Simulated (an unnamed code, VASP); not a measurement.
# HgF2 in two plane-wave programs

Wanted: the spread between two codes on one cell, functional and k mesh. The cell comes out of the VASP series on this material, whose earlier steps may have relaxed, scaled or displaced it; both programs get it as it stands.

Calculated with the unnamed code; plane waves, with VASP 6.6.1 beside it; relaxation of cell and atoms at PBEsol with D3(BJ).

### 1. Set-up

It takes space group Fm-3m (No. 225, cubic). Conventional cell: a = 5.521 Å, b = 5.521 Å, c = 5.521 Å, α = 90.00°, β = 90.00°, γ = 90.00°. Hg has 8 F at 2.39 Å nearest. Nearest to F lie 4 Hg at 2.39 Å. Farther neighbours and most contacts between anions are not listed.

### 2. The unnamed code: relaxation of cell and atoms, PBEsol with D3(BJ)

The unnamed code runs on its default PAW (the set named soft_2) files.

The relaxed volume is the usual yardstick between codes: its relative difference is about their pressure difference at one cell divided by the bulk modulus.

input.yaml reads:

```yaml
crystal:
  lattice:
    - [0.0, 2.7606175818, 2.7606175818]
    - [2.7606175818, 0.0, 2.7606175818]
    - [2.7606175818, 2.7606175818, 0.0]
  atoms:
    - { symbol: Hg, position: [0.0, 0.0, 0.0] }
    - { symbol: F, position: [0.75, 0.75, 0.75] }
    - { symbol: F, position: [0.25, 0.25, 0.25] }
hamiltonian:
  xc: pbesol
  pseudopotentials: { kind: paw }
  dispersion: d3bj
kpoints:
  mp_grid: { grid: [6, 6, 6] }
scf:
  occupations: { method: gaussian, width: 0.03 }
relax:
  f_tol: 0.01
  max_steps: 60
  cell: { stress_tol: 0.05 }
output:
  forces: true
  stress: true
```

Command:

```sh
$ dft run input.yaml --threads 4 --pin off --max-ram 9216MiB --backend cpu --events-out ev --progress --plain --runs-dir out
```

Numbers of over 12 decimals in the logs are rounded to 6 here.

What it wrote:

```text
Engine: dft, aarch64-unknown-linux-gnu
Pseudopotentials: kind: paw
Pseudopotential: Hg, paw, valence charge 20, recommended cutoff 420 eV (normal), Hg.paw
Pseudopotential: F, paw, valence charge 7, recommended cutoff 420 eV (normal), F.paw
Functional definition: PBEsol
  exchange = pbesol_x
  correlation = pbesol_c
Crystal: 3 atoms, lattice volume = 42.077 Å³
Basis set: ecut = 420 eV, 869 PW (Γ), exchange–correlation on 54×54×54 points (8 copies of the dense FFT grid, shifted against one another)
Bands: 21, of which v1, the nominal top of the filled ones, is band 17 counted from 1 (16 counted from 0)
Symmetry: 48 space group operations
Space group: Fm-3m (ITA 225), of the structure as read, at distance tolerance 3.5e-5 Å
k-points: 16 of 216
Non-local potential: Hg, projectors of the file, l = 0: 3, l = 1: 2, l = 2: 2, l = 3: 1
Non-local potential: F, projectors of the file, l = 0: 2, l = 1: 2, l = 2: 1
PAW form: soft (Blöchl's): semilocal exchange-correlation on the pseudo side does not see the compensation charge
PAW frozen core: Hg, regenerated for the run's functional, and the local potential with it (the file was generated under x = pbe(κ = 0.804, μ = 0.219515), c = pbe(β = 0.066725))
PAW frozen core: F, regenerated for the run's functional, and the local potential with it (the file was generated under x = pbe(κ = 0.804, μ = 0.219515), c = pbe(β = 0.066725))
PAW one-centre angular grid: Hg, 590 points (default); XC on 64 Gauss nodes
PAW one-centre angular grid: F, 110 points (default); XC on 64 Gauss nodes
Initial density: superposition of atomic densities (neutral atoms: chi_scale 0, normalization atom), corrected by the library's trained network
Initial wavefunctions: pseudopotential atomic-orbital guess
Functional: x = pbesol(κ = 0.804, μ = 0.123457), c = pbesol(β = 0.046)
SCF iter   1: F=—  HF=-15267.960882 eV  |F-HF|=—  |Δ(HF+E_count)|=         —  Δρ=1.64e-2  dr2=7.40e-2  ethr=1.77e-3  ⟨swp⟩=5.4  Hψ=1411  notcnv=0
preconditioner: auto → none  [insulator: Δε(μ)=0.673 eV  Ē_g=14.863 eV  σ=0.030 eV  W_gap=1.00  n_scr=14 (ndim 8)  ℏωp=29.2 eV  f_vac=0.134  D(μ)=0.00/eV (n_scr^D=0)  ε∞_Penn≈4.9]
SCF iter   2: F=—  HF=-15267.948791 eV  |F-HF|=—  |Δ(HF+E_count)|=   1.21e-2  Δρ=9.61e-3  dr2=2.54e-2  ethr=2.18e-4  ⟨swp⟩=2.0  Hψ=736  notcnv=0
SCF iter   3: F=—  HF=-15267.941625 eV  |F-HF|=—  |Δ(HF+E_count)|=   7.17e-3  Δρ=9.00e-4  dr2=1.89e-4  ethr=7.48e-5  ⟨swp⟩=2.1  Hψ=593  notcnv=0
SCF iter   4: F=—  HF=-15267.941632 eV  |F-HF|=—  |Δ(HF+E_count)|=   6.94e-6  Δρ=3.49e-4  dr2=1.68e-5  ethr=5.54e-7  ⟨swp⟩=2.5  Hψ=547  notcnv=0
SCF iter   5: F=—  HF=-15267.941577 eV  |F-HF|=—  |Δ(HF+E_count)|=   5.51e-5  Δρ=2.09e-5  dr2=9.78e-8  ethr=4.94e-8  ⟨swp⟩=2.5  Hψ=614  notcnv=0
SCF iter   6: F=-15267.941577 eV  HF=-15267.941577 eV  |F-HF|=2.83e-9  |Δ(HF+E_count)|=   6.87e-8  Δρ=4.23e-6  dr2=3.11e-9  ethr=2.88e-10  ⟨swp⟩=2.0  Hψ=1194  notcnv=0
SCF 1 converged in 6 iterations: F = -15267.941577 eV  dr2 = 3.11e-9
  greatest PAW one-centre occupation: 1.000 electrons in one spin orbital (limit 2), on the Hg atom at site 0 (counted from 0), in its partial waves of l = 0
relax step   1: F+E_penalty+E_count = -15267.94157698 eV  Δ(F+E_penalty+E_count) = +0.000e0 eV  max|allowed force component| = 1.156e-17 eV/Å  Δτ_max = 0.0000 Å  P = -0.631 GPa  Ω = 42.077 Å³  (6 SCF iters, dr2 threshold 1.00e-7 eV, accepted)
[...]
relax step   2: F+E_penalty+E_count = -15267.94317258 eV  Δ(F+E_penalty+E_count) = -1.596e-3 eV  max|allowed force component| = 4.395e-17 eV/Å  Δτ_max = 0.0000 Å  P = +0.156 GPa  Ω = 41.784 Å³  energy of the carried Pulay correction = +1.156e-3 eV  (5 SCF iters, dr2 threshold 3.00e-7 eV, accepted)
[...]
relax step   3: F+E_penalty+E_count = -15267.94297187 eV  Δ(F+E_penalty+E_count) = +2.007e-4 eV  max|allowed force component| = 8.250e-17 eV/Å  Δτ_max = 0.0000 Å  P = -0.001 GPa  Ω = 41.842 Å³  energy of the carried Pulay correction = +9.276e-4 eV  (4 SCF iters, dr2 threshold 6.08e-8 eV, accepted)
[...]
relax step   4: F+E_penalty+E_count = -15267.94201016 eV  Δ(F+E_penalty+E_count) = +9.617e-4 eV  max|allowed force component| = 7.324e-17 eV/Å  Δτ_max = 0.0000 Å  P = -0.042 GPa  Ω = 41.842 Å³  stress off target by 4.18e-2 GPa  SCF on the basis re-selected at this cell (its energy is not comparable with the rows above)  (6 SCF iters)
basis re-selected at this cell: Δ(F+E_penalty+E_count) = +9.617e-4 eV, ΔP = -0.041 GPa vs the last step (what re-selecting the basis moved, of the pressure what is left beyond the Pulay correction that the steps carried, after the strain that the cell walked since its last selection, with what the two solves' SCF thresholds leave and, on support functions, any second-order correction that the steps lacked; it is no m [...]
SCF converged after 6 iterations
Free energy (F): -15267.942010 eV
Harris-Foulkes:  -15267.942010 eV  (|F-HF|=0.00e0)
Internal energy: -15267.942010 eV  (E = F + TS)
E sigma→0 (E₀):  -15267.942010 eV
Fermi energy:    7.538707 eV
--- Per-component energies (eV) ---
  E_band       = -481.538523
  E_kinetic    = 1011.812617
  E_local      = -3788.704394  (includes V_loc(G=0)·N_el)
  E_nonlocal   = 229.099619
  E_hartree    = 1549.883476
  E_xc         = -372.772037
  E_vxc        = -460.052837  (∫ρ·V_xc dr)
  E_paw        = -10188.010798  (= ΣΔE_a)
  E_vpaw       = -573.465509  (= ΣTr[D̂ρ^β])
  E_aug_tail   = 0.004988  (compensation charges beyond the density's cutoff)
  E_ewald      = -3709.247640
  E_disp       = -0.421378  (pairwise vdW)
  E_core_change = 0.413537  (= ΣΔE_core)
  E_smearing   = -0.000000  (= −TS)
  E_closure    = -0.000000  (closes the sum)
  Σ components = -15267.942010   (vs F -15267.942010, Δ=0.00e0)
--- Forces (eV/Å), atoms counted from 1 ---
  atom   1  Hg    -0.00000000     0.00000000    -0.00000000
  atom   2  F     -0.00000000     0.00000000     0.00000000
  atom   3  F      0.00000000    -0.00000000    -0.00000000
  max |Σ_I F_I| component: 1.39e-17 eV/Å
--- Stress (GPa, compression-positive) ---
       -0.041810      -0.000000      -0.000000
       -0.000000      -0.041810      -0.000000
       -0.000000      -0.000000      -0.041810
  P = ⅓ Tr σ = -0.0418 GPa (-0.418 kbar)
--- Relaxed structure (3 steps of the walk, 3 accepted, 1 SCFs on fresh bases) ---
  F+E_penalty+E_count = -15267.94201016 eV   max|allowed force component| = 7.324e-17 eV/Å   (the final SCF, on the basis selected at the relaxed cell)
  cell:  # Å, volume = 41.8416 Å³
    - [0, 2.755451, 2.755451]
    - [2.755451, 0, 2.755451]
    - [2.755451, 2.755451, 0]
  atoms:
    - { symbol: Hg, position: [0, 0, 0] }
    - { symbol: F, position: [0.750000, 0.750000, 0.750000] }
    - { symbol: F, position: [0.250000, 0.250000, 0.250000] }
```

Elapsed: 1.1 s, on 4 threads of Arm Neoverse V2, shared host; peak memory 0.31 GiB.

### 3. VASP: relaxation of cell and atoms, PBEsol with D3(BJ)

The same cell, functional, mesh and smearing now go to VASP, with its own data sets and cutoff.

Lines of VASP's logs that name or quote its potential files are left out.

INCAR reads:

```
SYSTEM = HgF2
PREC = Accurate
ENCUT = 520
EDIFF = 1E-06
NELM = 100
ISMEAR = 0
SIGMA = 0.03
LREAL = .FALSE.
ALGO = Normal
GGA = PS
IVDW = 12
NBANDS = 19
LORBIT = 11
LWAVE = .FALSE.
LCHARG = .FALSE.
KPAR = 4
IBRION = 2
NSW = 50
ISIF = 3
EDIFFG = -0.006
```

POSCAR reads:

```
HgF2
1.0
    0.0000000000      2.7606175818      2.7606175818
    2.7606175818      0.0000000000      2.7606175818
    2.7606175818      2.7606175818      0.0000000000
Hg F
1 2
Direct
    0.0000000000      0.0000000000      0.0000000000
    0.7500000000      0.7500000000      0.7500000000
    0.2500000000      0.2500000000      0.2500000000
```

KPOINTS reads:

```
Automatic mesh
0
Gamma
6 6 6
0 0 0
```

Potentials, in the order of the species: Hg and F (PBE family, release 64).

Command:

```sh
$ mpirun -np 4 vasp_std
```

What it wrote:

```text
[banner, memory and clock lines left out]
running    4 mpi-ranks, on    1 nodes
 distrk:  each k-point on    1 cores,    4 groups
 distr:  one band on    1 cores,    1 groups

 POSCAR found type information on POSCAR HgF
 POSCAR found :  2 types and       3 ions
|                                                                             |
|               ----> ADVICE to this user running VASP <----                  |
|                                                                             |
|     You enforced a specific xc type in the INCAR file but a different       |
|     [... a line on the potential file left out ...]
|     I HOPE YOU KNOW WHAT YOU ARE DOING!                                     |
|                                                                             |

 LDA part: xc-table for (Slater+PW92), standard interpolation
 POSCAR, INCAR and KPOINTS ok, starting setup
 FFT: planning ... GRIDC
 FFT: planning ... GRID_SOFT
 FFT: planning ... GRID
 WAVECAR not read
 entering main loop
       N       E                     dE             d eps       ncg     rms          rms(c)
DAV:   1     0.200278877642E+03    0.20028E+03   -0.15241E+04   616   0.137E+03
DAV:   2    -0.118015042159E+01   -0.20146E+03   -0.19267E+03   652   0.343E+02
DAV:   3    -0.100712829673E+02   -0.88911E+01   -0.88636E+01   674   0.767E+01
DAV:   4    -0.101150288176E+02   -0.43746E-01   -0.43743E-01   656   0.558E+00
DAV:   5    -0.101151965602E+02   -0.16774E-03   -0.16774E-03   677   0.317E-01    0.107E+01
DAV:   6    -0.870141589555E+01    0.14138E+01   -0.37808E+00   766   0.295E+01    0.872E+00
DAV:   7    -0.868781394788E+01    0.13602E-01   -0.47835E-01   608   0.703E+00    0.517E+00
DAV:   8    -0.866651638437E+01    0.21298E-01   -0.11150E-01   614   0.330E+00    0.569E-01
DAV:   9    -0.866150912075E+01    0.50073E-02   -0.15929E-02   714   0.156E+00    0.122E-01
DAV:  10    -0.866175713207E+01   -0.24801E-03   -0.30940E-03   626   0.663E-01    0.838E-02
DAV:  11    -0.866180996109E+01   -0.52829E-04   -0.12551E-04   638   0.194E-01    0.553E-02
DAV:  12    -0.866183035903E+01   -0.20398E-04   -0.48050E-05   623   0.969E-02    0.764E-03
DAV:  13    -0.866183139446E+01   -0.10354E-05   -0.65241E-06   671   0.332E-02    0.103E-02
DAV:  14    -0.866183196260E+01   -0.56814E-06   -0.28266E-06   595   0.238E-02
   1 F= -.90806883E+01 E0= -.90806883E+01  d E =-.908069E+01
 curvature:   0.00 expect dE= 0.000E+00 dE for cont linesearch  0.000E+00
 trial: gam= 0.00000 g(F)=  0.204E-47 g(S)=  0.230E-04 ort = 0.000E+00 (trialstep = 0.100E+01)
 search vector abs. value=  0.230E-04
 bond charge predicted
       N       E                     dE             d eps       ncg     rms          rms(c)
DAV:   1    -0.866167502695E+01    0.15637E-03   -0.57834E-03   641   0.806E-01    0.132E-01
DAV:   2    -0.866141025376E+01    0.26477E-03   -0.88167E-04   641   0.256E-01    0.254E-02
DAV:   3    -0.866138773082E+01    0.22523E-04   -0.52184E-05   629   0.144E-01    0.364E-02
DAV:   4    -0.866138530022E+01    0.24306E-05   -0.76925E-06   629   0.308E-02    0.282E-02
DAV:   5    -0.866138512046E+01    0.17976E-06   -0.17170E-06   586   0.126E-02
   2 F= -.90806916E+01 E0= -.90806916E+01  d E =-.328329E-05
 trial-energy change:   -0.000003  1 .order   -0.000004   -0.000023    0.000014
 step:   0.6155(harm=  0.6155)  dis= 0.00000  next Energy=    -9.080695 (dE=-0.707E-05)
 reached required accuracy - stopping structural energy minimisation
```

From OUTCAR (step 3):

```text
ion  position               nearest neighbor table
   1  0.000  0.000  0.000-   2 2.39   2 2.39   2 2.39   2 2.39   3 2.39   3 2.39   3 2.39   3 2.39

  LATTYP: Found a face centered cubic cell.
 ALAT       =     5.5212351636

 Subroutine GETGRP returns: Found 48 space group operations
 (whereof 48 operations were pure point group operations)

The static configuration has the point symmetry O_h .

 Found     16 irreducible k-points:

   k-points           NKPTS =     16   k-points in BZ     NKDIM =     16   number of bands    NBANDS=     19

   dimension x,y,z NGX =    30 NGY =   30 NGZ =   30
   dimension x,y,z NGXF=    60 NGYF=   60 NGZF=   60

   ENCUT  =  520.0 eV  38.22 Ry    6.18 a.u.   7.26  7.26  7.26*2*pi/ulx,y,z

   NELECT =      26.0000    total number of electrons

 k-points in reciprocal lattice and weights: Automatic mesh
   0.00000000  0.00000000  0.00000000       0.005
   0.16666667  0.00000000  0.00000000       0.037
   0.33333333  0.00000000  0.00000000       0.037
   0.50000000  0.00000000  0.00000000       0.019
   0.16666667  0.16666667  0.00000000       0.028
   0.33333333  0.16666667  0.00000000       0.111
   0.50000000  0.16666667  0.00000000       0.111
  -0.33333333  0.16666667  0.00000000       0.111
  -0.16666667  0.16666667  0.00000000       0.056
[...]
-0.33333333  0.33333333  0.16666667       0.111
  -0.33333333  0.50000000  0.16666667       0.056

 Edisp (eV)   -0.41886

 average (electrostatic) potential at core
       1 -40.6146       2 -77.9871       3 -77.9871

 E-fermi :  -0.7431

 k-point     1 :       0.0000    0.0000    0.0000
  band No.  band energies     occupation
    ...
      9      -2.5183      2.00000
     10      -2.5183      2.00000
     11      -0.9522      2.00000
     12      -0.9522      2.00000
     13      -0.9522      2.00000
     14      -0.1899      0.00000
     15      10.7247      0.00000
     16      10.7247      0.00000
     17      10.7247      0.00000
     18      14.4443      0.00000
    ...

 k-point     2 :       0.1667    0.0000    0.0000
  band No.  band energies     occupation
    ...
      9      -2.5759      2.00000
     10      -2.5759      2.00000
     11      -1.3665      2.00000
     12      -1.0236      2.00000
     13      -1.0236      2.00000
     14       0.9455      0.00000
     15       9.3359      0.00000
     16      11.0909      0.00000
     17      11.0909      0.00000
     18      16.3435      0.00000
    ...

 k-point     3 :       0.3333    0.0000    0.0000
  band No.  band energies     occupation
    ...
      9      -2.9301      2.00000
     10      -2.9301      2.00000
     11      -2.4626      2.00000
     12      -1.0738      2.00000
     13      -1.0738      2.00000
     14       2.7010      0.00000
     15       7.8201      0.00000
     16      11.8852      0.00000
     17      11.8852      0.00000
     18      16.9887      0.00000
    ...

 Edisp (eV)   -0.41931

  Total       0.01363     0.01363     0.01363    -0.00000     0.00000     0.00000
  in kB       0.51966     0.51966     0.51966    -0.00000     0.00000     0.00000
  external pressure =        0.52 kB  Pullay stress =        0.00 kB

  energy-cutoff  :      520.00
  volume of cell :       42.03
      direct lattice vectors                 reciprocal lattice vectors
     0.000000000  2.759648552  2.759648552    -0.181182491  0.181182491  0.181182491
     2.759648552  0.000000000  2.759648552     0.181182491 -0.181182491  0.181182491
     2.759648552  2.759648552 -0.000000000     0.181182491  0.181182491 -0.181182491

 POSITION                                       TOTAL-FORCE (eV/Angst)
 -----------------------------------------------------------------------------------
      2.75965      5.51930      2.75965        -0.000000      0.000000     -0.000000
      4.13947      4.13947      4.13947        -0.000000     -0.000000      0.000000
      1.37982      1.37982      1.37982         0.000000      0.000000     -0.000000
 -----------------------------------------------------------------------------------
    total drift:                                0.000000     -0.000000      0.000000

  FREE ENERGIE OF THE ION-ELECTRON SYSTEM (eV)
  ---------------------------------------------------
  free  energy   TOTEN  =        -9.0806916033 eV

  energy  without entropy=       -9.0806916033  energy(sigma->0) =       -9.08069160

 reached required accuracy - stopping structural energy minimisation

 total charge
# of ion       s       p       d       tot
------------------------------------------
    1        0.381   0.234   9.582  10.196
    2        1.743   4.279   0.000   6.022
    3        1.743   4.279   0.000   6.022
--------------------------------------------------
tot          3.866   8.792   9.582  22.239

[... 3 further parts left out ...]
```

CONTCAR:

```
HgF2
   1.00000000000000
     0.0000000000000000    2.7596485519358711    2.7596485519358711
     2.7596485519358711    0.0000000000000000    2.7596485519358711
     2.7596485519358711    2.7596485519358711   -0.0000000000000000
  Hg              F
     1     2
Direct
     1.0000000000000000    0.0000000000000000    1.0000000000000000
     0.7500000000000000    0.7500000000000000    0.7500000000000000
     0.2500000000000000    0.2500000000000000    0.2500000000000000
```

The PAW data sets were made with PBE, which is usual practice but a small mismatch for other functionals. The run keeps the 48 symmetry operations of its start, so it cannot find a distortion of lower symmetry.

### 4. Side by side

Known differences besides the PAW data sets themselves: both relaxations stop at a tolerance, which leaves soft axes loose, and VASP keeps its plane-wave basis; the data sets hold 34 valence electrons in the unnamed code (default PAW (the set named soft_2) files) and 26 in VASP; the cutoff is 420 eV in the unnamed code and 520 eV in VASP; the unnamed code makes its cores anew for this functional, VASP keeps those of its PBE data sets; VASP leaves aspherical gradient terms in its spheres out (LASPH is not set), the unnamed code keeps them; the unnamed code adds a Pulay correction to the stress that steers its cell, VASP none. Total energies have different zeros and are not compared.

Both answers:

```tsv
quantity	unnamed code	VASP	difference
volume (Å³)	41.84	42.03	-0.46 %
edge a after relaxation, in the typed setting (Å)	3.897	3.903	-0.15 %
```

The walks stopped with -0.04 GPa left in the unnamed code and 0.05 GPa in VASP; each walk ends within a tolerance, so the volume difference is uncertain by about these residues over the bulk modulus, most in soft cells.

### 5. Outcome

| Quantity | Value |
| --- | --- |
| difference in volume (relaxation of cell and atoms, PBEsol with D3(BJ)) | -0.46 % |

In words: The difference in volume is -0.46 % (relaxation of cell and atoms, PBEsol with D3(BJ)), within the 1.2 % picked in this series as the mark of a large difference, as far as the stopping tolerances let one tell. How closely two codes agree says nothing of how well the functional describes the real material.

[Lines on the potential files, build, host, timing and source positions are cut from VASP's logs without a mark.]

[Logs are printed without paths, hosts, clocks, repeated set-up lines and the standing remarks that a program may print on its own settings, such as how far it seeks lower states.]

[Hosts, paths, dates, database ids (printed as entryN), source tags and the programs' standing remarks are cut or masked in the printed files.]
